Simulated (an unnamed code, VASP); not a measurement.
# HfO2: VASP beside the unnamed code, part 2 of 3

One calculation is typed for both programs; each brings its own data sets. How far apart do they land? The cell is taken from a series of runs on this material, whose earlier steps may have relaxed, scaled, displaced or heated it; both programs get it as it stands.

VASP 6.6.1 and the unnamed code.

So far: The starting structure; the unnamed code: zone-centre phonons, LDA.

### Step 3. VASP: zone-centre phonons, LDA

Level of this step: LDA; plane waves and PAW (O, Hf_pv) (VASP).

The same cell, functional (in two slightly different forms) and mesh now go to VASP, with its own data sets.

Lines of VASP's logs that name or quote its potential files are left out.

The input, INCAR:

```
SYSTEM = HfO2
PREC = Accurate
ENCUT = 600
EDIFF = 1E-08
NELM = 120
ISMEAR = 0
SIGMA = 0.01
LREAL = .FALSE.
ALGO = Normal
GGA = CA
NBANDS = 17
LASPH = .TRUE.
LORBIT = 11
LWAVE = .FALSE.
LCHARG = .FALSE.
ISIF = 2
IBRION = 8
LEPSILON = .TRUE.
GGA_COMPAT = .FALSE.
EFERMI = MIDGAP
KPAR = 2
```

The input, POSCAR:

```
HfO2
1.0
    0.0000000000      2.5508835748      2.4823763198
    2.5508835748      0.0000000000      2.4823763198
    2.5508835748      2.5508835748      0.0000000000
O Hf
2 1
Direct
    0.2500000000      0.2500000000      0.2500000000
    0.7500000000      0.7500000000      0.7500000000
    0.0000000000      0.0000000000      0.0000000000
```

The input, KPOINTS:

```
Automatic mesh
0
Gamma
8 8 8
0 0 0
```

Potentials, in the order of the species: O and Hf_pv (LDA family, release 64).

Run with:

```console
> mpirun -np 2 vasp_std
```

The log of the run:

```text
[banner, memory and clock lines left out]
running    2 mpi-ranks, on    1 nodes
 distrk:  each k-point on    1 cores,    2 groups
 distr:  one band on    1 cores,    1 groups

 POSCAR found type information on POSCAR O Hf
 POSCAR found :  2 types and       3 ions
 LDA part: xc-table for (Slater(with rela. corr.)+CA(PZ))
 , standard interpolation
 POSCAR, INCAR and KPOINTS ok, starting setup
 FFT: planning ... GRIDC
 FFT: planning ... GRID_SOFT
 FFT: planning ... GRID
 WAVECAR not read
 entering main loop
       N       E                     dE             d eps       ncg     rms          rms(c)
DAV:   1     0.100469619798E+03    0.10047E+03   -0.14005E+04  2014   0.144E+03
DAV:   2    -0.344649974819E+02   -0.13493E+03   -0.13132E+03  2638   0.315E+02
DAV:   3    -0.386272316200E+02   -0.41622E+01   -0.41511E+01  2314   0.502E+01
DAV:   4    -0.386512827064E+02   -0.24051E-01   -0.24043E-01  2593   0.418E+00
DAV:   5    -0.386514379114E+02   -0.15520E-03   -0.15520E-03  2407   0.313E-01    0.503E+01
DAV:   6    -0.332415608724E+02    0.54099E+01   -0.22812E+01  2081   0.337E+01    0.437E+01
DAV:   7    -0.330762431211E+02    0.16532E+00   -0.77207E-01  2237   0.738E+00    0.298E+01
DAV:   8    -0.330224551334E+02    0.53788E-01   -0.27895E-01  2052   0.485E+00    0.838E+00
DAV:   9    -0.330033240980E+02    0.19131E-01   -0.51398E-02  2094   0.199E+00    0.246E+00
DAV:  10    -0.330030133597E+02    0.31074E-03   -0.24257E-03  2487   0.375E-01    0.704E-02
DAV:  11    -0.330029997087E+02    0.13651E-04   -0.13396E-04  2331   0.924E-02    0.694E-02
DAV:  12    -0.330030005106E+02   -0.80183E-06   -0.78593E-06  2558   0.217E-02    0.249E-02
DAV:  13    -0.330030005522E+02   -0.41593E-07   -0.18685E-07  2508   0.395E-03    0.388E-03
DAV:  14    -0.330030005550E+02   -0.28012E-08   -0.53246E-09  1686   0.735E-04
   1 F= -.33003001E+02 E0= -.33003001E+02  d E =0.000000E+00
 Linear response reoptimize wavefunctions to high precision
DAV:   1    -0.330030005554E+02   -0.46316E-09   -0.82097E-10  1605   0.264E-04
DAV:   2    -0.330030005555E+02   -0.21373E-10   -0.95620E-11  1131   0.803E-05
 Linear response G [H, r] |phi>, progress :
  Direction:   1
       N       E                     dE             d eps       ncg     rms
RMM:   1    -0.905258946298E+02   -0.90526E+02    0.71510E+02  2940   0.187E+02
RMM:   2    -0.898337660825E+02    0.69213E+00   -0.18993E+01  3221   0.291E+01
RMM:   3    -0.898630259357E+02   -0.29260E-01   -0.91863E-01  3997   0.401E+00
RMM:   4    -0.898713237708E+02   -0.82978E-02   -0.60785E-02  4093   0.864E-01
RMM:   5    -0.898721137272E+02   -0.78996E-03   -0.49781E-03  4168   0.201E-01
RMM:   6    -0.898721541025E+02   -0.40375E-04   -0.74347E-04  4144   0.511E-02
RMM:   7    -0.898721573986E+02   -0.32961E-05   -0.47481E-04  4155   0.157E-02
RMM:   8    -0.898721564908E+02    0.90786E-06    0.47592E-04  3873   0.670E-03
RMM:   9    -0.898721564406E+02    0.50156E-07   -0.44590E-05  3658   0.448E-03
RMM:  10    -0.898721563792E+02    0.61405E-07    0.53422E-04  3532   0.385E-03
RMM:  11    -0.898721519622E+02    0.44170E-05   -0.12275E-03  3182   0.368E-03
RMM:  12    -0.898721474759E+02    0.44863E-05   -0.49279E-04  2885   0.362E-03
RMM:  13    -0.898721429907E+02    0.44851E-05   -0.61739E-04  2760   0.360E-03
 Linear response G [H, r] |phi>, progress :
  Direction:   2
       N       E                     dE             d eps       ncg     rms
RMM:   1    -0.876650376751E+02   -0.87665E+02    0.69366E+02  2966   0.184E+02
RMM:   2    -0.883164490502E+02   -0.65141E+00   -0.17138E+01  3226   0.279E+01
RMM:   3    -0.883415415649E+02   -0.25093E-01   -0.77747E-01  3980   0.380E+00
RMM:   4    -0.883452873322E+02   -0.37458E-02   -0.52435E-02  4087   0.824E-01
RMM:   5    -0.883457568420E+02   -0.46951E-03   -0.47057E-03  4142   0.196E-01
RMM:   6    -0.883458050719E+02   -0.48230E-04   -0.47821E-04  4147   0.475E-02
RMM:   7    -0.883458086813E+02   -0.36094E-05   -0.16205E-04  4118   0.139E-02
RMM:   8    -0.883458087372E+02   -0.55812E-07   -0.58004E-05  3828   0.569E-03
RMM:   9    -0.883458090053E+02   -0.26816E-06   -0.21961E-05  3581   0.356E-03
RMM:  10    -0.883458086417E+02    0.36365E-06    0.40222E-05  3475   0.302E-03
RMM:  11    -0.883458084823E+02    0.15938E-06   -0.10496E-05  3188   0.285E-03
RMM:  12    -0.883458085613E+02   -0.78983E-07    0.15111E-05  2935   0.280E-03
RMM:  13    -0.883458085650E+02   -0.37595E-08   -0.10595E-04  2740   0.278E-03
 Linear response G [H, r] |phi>, progress :
  Direction:   3
       N       E                     dE             d eps       ncg     rms
 LRF_COMMUTATOR internal error: the vector H(1)-e(1) S(1) |phi(0)> is not orthog
 onal to |phi(0)> (-1.257771803639465E-004,2.095268403223827E-013)
RMM:   1    -0.891997438459E+02   -0.89200E+02    0.69155E+02  2982   0.184E+02
 LRF_COMMUTATOR internal error: the vector H(1)-e(1) S(1) |phi(0)> is not orthog
 onal to |phi(0)> (-1.257771803639465E-004,2.095268403223827E-013)
[...]
RMM:  10    -0.413528326186E+00   -0.13906E-05   -0.54633E-07  5638   0.264E-04    0.104E-04
RMM:  11    -0.413528446206E+00   -0.12002E-06   -0.49646E-07  3550   0.159E-04    0.109E-05
RMM:  12    -0.413528393371E+00    0.52835E-07   -0.56323E-07  2990   0.156E-04    0.794E-06
 change of polarisation eV/A/(eV/A) component  1 :     0.791     0.007    -0.002
[...]
RMM:   2    -0.357990394062E+00    0.11537E-01   -0.10693E-02  7897   0.684E-01    0.705E-01
RMM:   3    -0.359206477915E+00   -0.12161E-02   -0.89602E-04  7458   0.186E-01    0.424E-01
RMM:   4    -0.361266771537E+00   -0.20603E-02   -0.77168E-04  7530   0.180E-01    0.467E-02
RMM:   5    -0.361018071278E+00    0.24870E-03   -0.37290E-05  8736   0.360E-02    0.269E-02
RMM:   6    -0.360986666158E+00    0.31405E-04   -0.18560E-06  9281   0.601E-03    0.263E-02
RMM:   7    -0.360983843850E+00    0.28223E-05   -0.31260E-07  9288   0.155E-03    0.173E-02
RMM:   8    -0.360976591458E+00    0.72524E-05   -0.32380E-07  8682   0.245E-03    0.127E-02
RMM:   9    -0.360980060485E+00   -0.34690E-05   -0.22465E-07  9373   0.568E-04    0.469E-03
RMM:  10    -0.360980576326E+00   -0.51584E-06   -0.23159E-07 10060   0.217E-04    0.893E-04
RMM:  11    -0.360980651883E+00   -0.75557E-07   -0.31561E-07  9679   0.171E-04    0.914E-04
RMM:  12    -0.360980596581E+00    0.55302E-07   -0.23676E-07 10398   0.138E-04    0.230E-04
RMM:  13    -0.360980588943E+00    0.76378E-08   -0.24763E-07 10070   0.129E-04    0.209E-06
RMM:  14    -0.360980588744E+00    0.19903E-09   -0.23882E-07  9411   0.126E-04    0.307E-05
RMM:  15    -0.360980589950E+00   -0.12066E-08   -0.24465E-07  7785   0.125E-04    0.776E-06
RMM:  16    -0.360980589646E+00    0.30465E-09   -0.24567E-07  6825   0.125E-04    0.132E-06
RMM:  17    -0.360980589651E+00   -0.47575E-11   -0.24665E-07  6711   0.125E-04    0.180E-06
RMM:  18    -0.360980589216E+00    0.43490E-09   -0.24851E-07  6632   0.125E-04    0.374E-08
 first order change of Fermi-energy  -0.99115E-04
 force on displaced ion       1 direction 1 :  -9.909   0.000   0.000
 Born effective charge ion    1 direction 1 :  -2.801   0.000   0.000
 Linear response progress:
  Degree of freedom:   2/  4
       N       E                     dE             d eps       ncg     rms          rms(c)
RMM:   1    -0.369997234130E+00   -0.37000E+00    0.21835E-01  6893   0.374E+00
RMM:   2    -0.358151934866E+00    0.11845E-01   -0.11086E-02  4984   0.681E-01    0.677E-01
RMM:   3    -0.359412277344E+00   -0.12603E-02   -0.86833E-04  4706   0.180E-01    0.409E-01
RMM:   4    -0.361470123776E+00   -0.20578E-02   -0.71692E-04  4736   0.173E-01    0.434E-02
RMM:   5    -0.361221313478E+00    0.24881E-03   -0.35212E-05  5417   0.350E-02    0.251E-02
RMM:   6    -0.361197444710E+00    0.23869E-04   -0.15739E-06  5828   0.581E-03    0.249E-02
RMM:   7    -0.361196043639E+00    0.14011E-05   -0.12237E-07  5824   0.118E-03    0.225E-02
RMM:   8    -0.361184771696E+00    0.11272E-04   -0.23098E-07  5214   0.308E-03    0.264E-02
 first order change of Fermi-energy   0.15681E-03
 force on displaced ion       1 direction 3 :   0.000   0.000 -11.629
 Born effective charge ion    1 direction 3 :   0.000   0.000  -2.710
 Linear response progress:
  Degree of freedom:   3/  4
       N       E                     dE             d eps       ncg     rms          rms(c)
RMM:   1    -0.230481136065E+00   -0.23048E+00    0.21984E+00  3953   0.953E+00
RMM:   2    -0.223736399488E+00    0.67447E-02   -0.27705E-02  4861   0.113E+00    0.818E-01
RMM:   3    -0.222923129176E+00    0.81327E-03   -0.99290E-04  5918   0.152E-01    0.427E-01
RMM:   4    -0.222307886043E+00    0.61524E-03   -0.11894E-04  6466   0.609E-02    0.200E-01
RMM:   5    -0.221959550915E+00    0.34834E-03   -0.20866E-05  6612   0.279E-02    0.205E-02
RMM:   6    -0.221977196265E+00   -0.17645E-04   -0.26325E-06  6438   0.917E-03    0.165E-02
RMM:   7    -0.221982504980E+00   -0.53087E-05   -0.54840E-07  7169   0.239E-03    0.122E-02
RMM:   8    -0.221981356484E+00    0.11485E-05   -0.80082E-06  6793   0.966E-04    0.130E-03
RMM:   9    -0.221980963575E+00    0.39291E-06   -0.54563E-06  7355   0.401E-04    0.106E-04
RMM:  10    -0.221981254109E+00   -0.29053E-06   -0.30937E-06  7002   0.235E-04    0.308E-05
RMM:  11    -0.221981308755E+00   -0.54647E-07   -0.16555E-06  7322   0.176E-04    0.100E-04
RMM:  12    -0.221981310758E+00   -0.20026E-08   -0.92486E-07  7302   0.150E-04    0.569E-05
RMM:  13    -0.221981320608E+00   -0.98501E-08   -0.52062E-07  6529   0.139E-04    0.218E-05
RMM:  14    -0.221981323683E+00   -0.30743E-08   -0.29101E-07  5962   0.133E-04    0.974E-06
RMM:  15    -0.221981327470E+00   -0.37874E-08   -0.19733E-07  5607   0.131E-04    0.486E-06
RMM:  16    -0.221981328529E+00   -0.10592E-08   -0.11926E-07  5349   0.129E-04    0.249E-06
RMM:  17    -0.221981328885E+00   -0.35569E-09   -0.93904E-08  5122   0.129E-04    0.132E-06
 first order change of Fermi-energy   0.19587E-03
 force on displaced ion       3 direction 1 :  -4.276   0.000   0.000
 Born effective charge ion    3 direction 1 :   5.601   0.000   0.000
 Linear response progress:
  Degree of freedom:   4/  4
       N       E                     dE             d eps       ncg     rms          rms(c)
RMM:   1    -0.230412580073E+00   -0.23041E+00    0.21719E+00  2494   0.940E+00
RMM:   2    -0.224089287602E+00    0.63233E-02   -0.27793E-02  3027   0.112E+00    0.772E-01
RMM:   3    -0.223305356108E+00    0.78393E-03   -0.96689E-04  3589   0.148E-01    0.398E-01
RMM:   4    -0.222716409442E+00    0.58895E-03   -0.10802E-04  3919   0.578E-02    0.192E-01
RMM:   5    -0.222357018668E+00    0.35939E-03   -0.20876E-05  3993   0.287E-02    0.177E-02
RMM:   6    -0.222374104069E+00   -0.17085E-04   -0.25508E-06  3909   0.903E-03    0.150E-02
RMM:   7    -0.222379412720E+00   -0.53087E-05   -0.22408E-07  4365   0.229E-03    0.114E-02
RMM:   8    -0.222378741401E+00    0.67132E-06   -0.48994E-06  4108   0.862E-04    0.798E-04
RMM:   9    -0.222378372872E+00    0.36853E-06   -0.33031E-06  4525   0.345E-04    0.870E-05
RMM:  10    -0.222378664869E+00   -0.29200E-06   -0.21345E-06  4168   0.186E-04    0.505E-05
RMM:  11    -0.222378721105E+00   -0.56236E-07   -0.11340E-06  4414   0.130E-04    0.923E-05
RMM:  12    -0.222378725415E+00   -0.43106E-08   -0.57862E-07  4473   0.106E-04    0.453E-05
RMM:  13    -0.222378736937E+00   -0.11522E-07   -0.29686E-07  3888   0.961E-05    0.214E-05
RMM:  14    -0.222378741707E+00   -0.47693E-08   -0.17087E-07  3505   0.905E-05    0.710E-06
RMM:  15    -0.222378745412E+00   -0.37051E-08   -0.54914E-08  3276   0.883E-05    0.213E-06
 first order change of Fermi-energy  -0.26531E-03
 force on displaced ion       3 direction 3 :   0.000   0.000  -4.586
 Born effective charge ion    3 direction 3 :   0.000   0.000   5.419
 Born effective charges drift removed
 Linear response finished
```

Hardware: 2 MPI ranks of Intel Xeon 6975P-C (Granite Rapids), shared host.

[end of part 2 of 3]

[Lines on the potential files, build, host, timing and source positions are cut from VASP's logs without a mark.]

[Logs are printed without paths, hosts, clocks, repeated set-up lines and the standing remarks that a program may print on its own settings, such as how far it seeks lower states.]

[Hosts, paths, dates, database ids (printed as entryN), source tags and the programs' standing remarks are cut or masked in the printed files.]

[VASP runs that did not converge can be left out without a line of their own.]
